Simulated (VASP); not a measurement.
# ZnSe: forms and solvers of the BSE on one G0W0 step

ZnSe, F-43m (no. 216), 2 atoms in the cell. PBE, G0W0 and BSE; PAW potentials Se_GW, Zn_GW (PBE set).

GW step before the BSE: G0W0.

## Input

INCAR.step1:
```
SYSTEM = ZnSe
PREC = Accurate
ENCUT = 210
ISMEAR = 0
SIGMA = 0.02
EDIFF = 1E-8
LASPH = .TRUE.
KPAR = 4
LWAVE = .TRUE.
LCHARG = .FALSE.
```

INCAR.step2, as INCAR.step1 but for:
```
- EDIFF = 1E-8
+ EDIFF = 1E-7
+ ALGO = Exact
+ NELM = 1
+ LOPTICS = .TRUE.
+ ISTART = 1
+ NBANDS = 69
+ NEDOS = 2000
```

INCAR.step3:
```
SYSTEM = ZnSe
PREC = Accurate
ENCUT = 210
ISMEAR = 0
SIGMA = 0.02
LASPH = .TRUE.
KPAR = 4
LWAVE = .TRUE.
LCHARG = .FALSE.
ALGO = EVGW0
NELMGW = 1
ISTART = 1
NBANDS = 69
ENCUTGW = 120
NOMEGA = 48
NBANDSGW = 25
PRECFOCK = Fast
```

INCAR.step4:
```
SYSTEM = ZnSe
PREC = Accurate
ENCUT = 210
ISMEAR = 0
SIGMA = 0.02
LASPH = .TRUE.
KPAR = 4
LWAVE = .FALSE.
LCHARG = .FALSE.
ALGO = BSE
NBANDS = 69
NBANDSO = 4
NBANDSV = 4
IBSE = 2
NBSEEIG = 4
ENCUTGW = 120
PRECFOCK = Fast
ANTIRES = 0
OMEGAMAX = 25
CSHIFT = 0.15
NOMEGA = 1000
ISTART = 1
```

INCAR.step5, as INCAR.step4 but for:
```
- ANTIRES = 0
+ ANTIRES = 1
```

INCAR.step6 changes the same tag again: ANTIRES = 2.

INCAR.step7, as INCAR.step6 but for:
```
- ANTIRES = 2
+ ANTIRES = 0
+ LHARTREE = .FALSE.
+ LADDER = .FALSE.
```

INCAR.step8, as INCAR.step7 but for:
```
- ANTIRES = 0
- LHARTREE = .FALSE.
+ ANTIRES = 2
```

INCAR.step9, as INCAR.step8 but for:
```
- ANTIRES = 2
- LADDER = .FALSE.
+ ANTIRES = 0
+ LTRIPLET = .TRUE.
```

INCAR.step10, as INCAR.step9 but for:
```
- IBSE = 2
- LTRIPLET = .TRUE.
+ IBSE = 3
+ BSEPREC = High
```

INCAR.step11, as INCAR.step10 but for:
```
- IBSE = 3
- BSEPREC = High
+ IBSE = 1
```

INCAR.step12, as INCAR.step11 but for:
```
- IBSE = 1
+ IBSE = 2
+ SCISSOR = 0.3
```

INCAR.step13, as INCAR.step12 but for:
```
- NBANDSO = 4
- NBANDSV = 4
- SCISSOR = 0.3
+ NBANDSO = 1
+ NBANDSV = 1
```

INCAR.step14, as INCAR.step13 but for:
```
- NBANDSO = 1
- NBANDSV = 1
+ NBANDSO = 4
+ NBANDSV = 4
+ NBSEBLOCKO = 2
+ NBSEBLOCKV = 2
```

INCAR.step15, as INCAR.step14 but for:
```
- KPAR = 4
- IBSE = 2
- NBSEEIG = 4
- NBSEBLOCKO = 2
- NBSEBLOCKV = 2
+ IBSE = 0
+ NBSEEIG = 3
+ BSEHOLE = 0.79 0.78 0.77
```

INCAR.step16, as INCAR.step15 but for:
```
- BSEHOLE = 0.79 0.78 0.77
+ BSEELECTRON = 0.79 0.78 0.77
```

KPOINTS:
```
k-points
0
Gamma
  4 4 4
```

POSCAR:
```
ZnSe
1.0
    0.0000000000      2.8338000000      2.8338000000
    2.8338000000      0.0000000000      2.8338000000
    2.8338000000      2.8338000000      0.0000000000
Se Zn
1 1
Direct
    0.7500000000      0.7500000000      0.7500000000
    0.0000000000      0.0000000000      0.0000000000
```

Commands (each step's output is kept before the next begins):
```
cat potpaw_PBE.64/Se_GW/POTCAR potpaw_PBE.64/Zn_GW/POTCAR > POTCAR
cp INCAR.step1 INCAR
mpirun -np 4 vasp_std > vasp.out
cp INCAR.step2 INCAR
mpirun -np 4 vasp_std > vasp.out
cp INCAR.step3 INCAR
mpirun -np 4 vasp_std > vasp.out
cp INCAR.step4 INCAR
mpirun -np 4 vasp_std > vasp.out
cp INCAR.step5 INCAR
mpirun -np 4 vasp_std > vasp.out
cp INCAR.step6 INCAR
mpirun -np 4 vasp_std > vasp.out
cp INCAR.step7 INCAR
mpirun -np 4 vasp_std > vasp.out
cp INCAR.step8 INCAR
mpirun -np 4 vasp_std > vasp.out
cp INCAR.step9 INCAR
mpirun -np 4 vasp_std > vasp.out
cp INCAR.step10 INCAR
mpirun -np 4 vasp_std > vasp.out
cp INCAR.step11 INCAR
mpirun -np 4 vasp_std > vasp.out
cp INCAR.step12 INCAR
mpirun -np 4 vasp_std > vasp.out
cp INCAR.step13 INCAR
mpirun -np 4 vasp_std > vasp.out
cp INCAR.step14 INCAR
mpirun -np 4 vasp_std > vasp.out
cp INCAR.step15 INCAR
mpirun -np 1 vasp_std > vasp.out
cp INCAR.step16 INCAR
mpirun -np 1 vasp_std > vasp.out
rm WFULL*.tmp
cp INCAR.step4 INCAR
mpirun -np 4 vasp_std > vasp.out
```

## Result

- Quasiparticle gap on the mesh (eV): 2.49
- Kohn-Sham gap on the mesh (eV): 1.35

One ground state, settings moved in the last step alone:

| Settings | ε at zero frequency | Main peak (eV) | First excitation (eV) | First bright (eV) | Binding (eV) | Time (s) |
|---|---|---|---|---|---|---|
| BSE, Tamm-Dancoff | 11.04 | 4.04 | 2.254 | 2.254 | 0.234 | 3 |
| BSE, ANTIRES 1 | 10.79 | 4.07 | 2.264 | 2.264 | 0.224 | 3 |
| BSE, ANTIRES 2 | 10.79 | 4.04 | 2.253 | 2.253 | 0.235 | 4 |
| independent quasiparticles | 9.58 | 6.34 | 2.488 | 2.488 | 0.000 | 1 |
| RPA on quasiparticles, ANTIRES 2 | 8.96 | 6.44 | 2.500 | 2.500 | -0.012 | 2 |
| triplet | – | – | 2.234 | – | 0.254 | 2 |
| Lanczos (IBSE 3) | 11.04 | 4.04 | – | – | – | 2 |
| time evolution (IBSE 1) | 11.02 | 4.04 | – | – | – | 5 |
| scissor of 0.3 eV on top | 10.27 | 4.34 | 2.554 | 2.554 | 0.234 | 2 |
| one valence and one conduction band | 5.35 | 5.95 | 2.258 | 2.258 | 0.230 | 1 |
| matrix set up in blocks of bands | 11.04 | 4.04 | 2.254 | 2.254 | 0.234 | 7 |
| old driver (IBSE 0) with the exciton's density | 11.04 | 4.04 | 2.254 | 2.254 | 0.234 | 6 |
| electron held instead of the hole | 11.04 | 4.04 | 2.254 | 2.254 | 0.234 | 6 |
| diagonal screening alone | 11.04 | 4.04 | 2.252 | 2.252 | 0.236 | 2 |

Make-up of the lowest excitation, one of several of nearly equal energy, so its shares depend on the choice among them:

| k point | From band | To band | Share |
|---|---|---|---|
| 0.000 0.000 0.000 | 8 | 10 | 0.74 |
| 0.000 0.000 0.000 | 7 | 10 | 0.25 |
| 0.250 0.000 0.000 | 8 | 10 | 0.00 |
| -0.250 -0.250 -0.250 | 8 | 10 | 0.00 |
| 0.250 0.250 0.250 | 8 | 10 | 0.00 |
| -0.250 0.000 0.000 | 8 | 10 | 0.00 |

Limits: The 4×4×4 mesh is coarse for a spectrum: peaks stand apart that a denser mesh merges, and ε at zero frequency can be far too high in small-gap crystals; the k mesh sets how far the pair can spread, so a weakly bound exciton's binding is too large on it; bands, mesh and cutoff of the G0W0 step are small, so absolute energies aren't converged.

VASP 6.6.1 took 62 s on 4 cores (Intel Xeon Platinum 8488C (Sapphire Rapids)), a shared host.
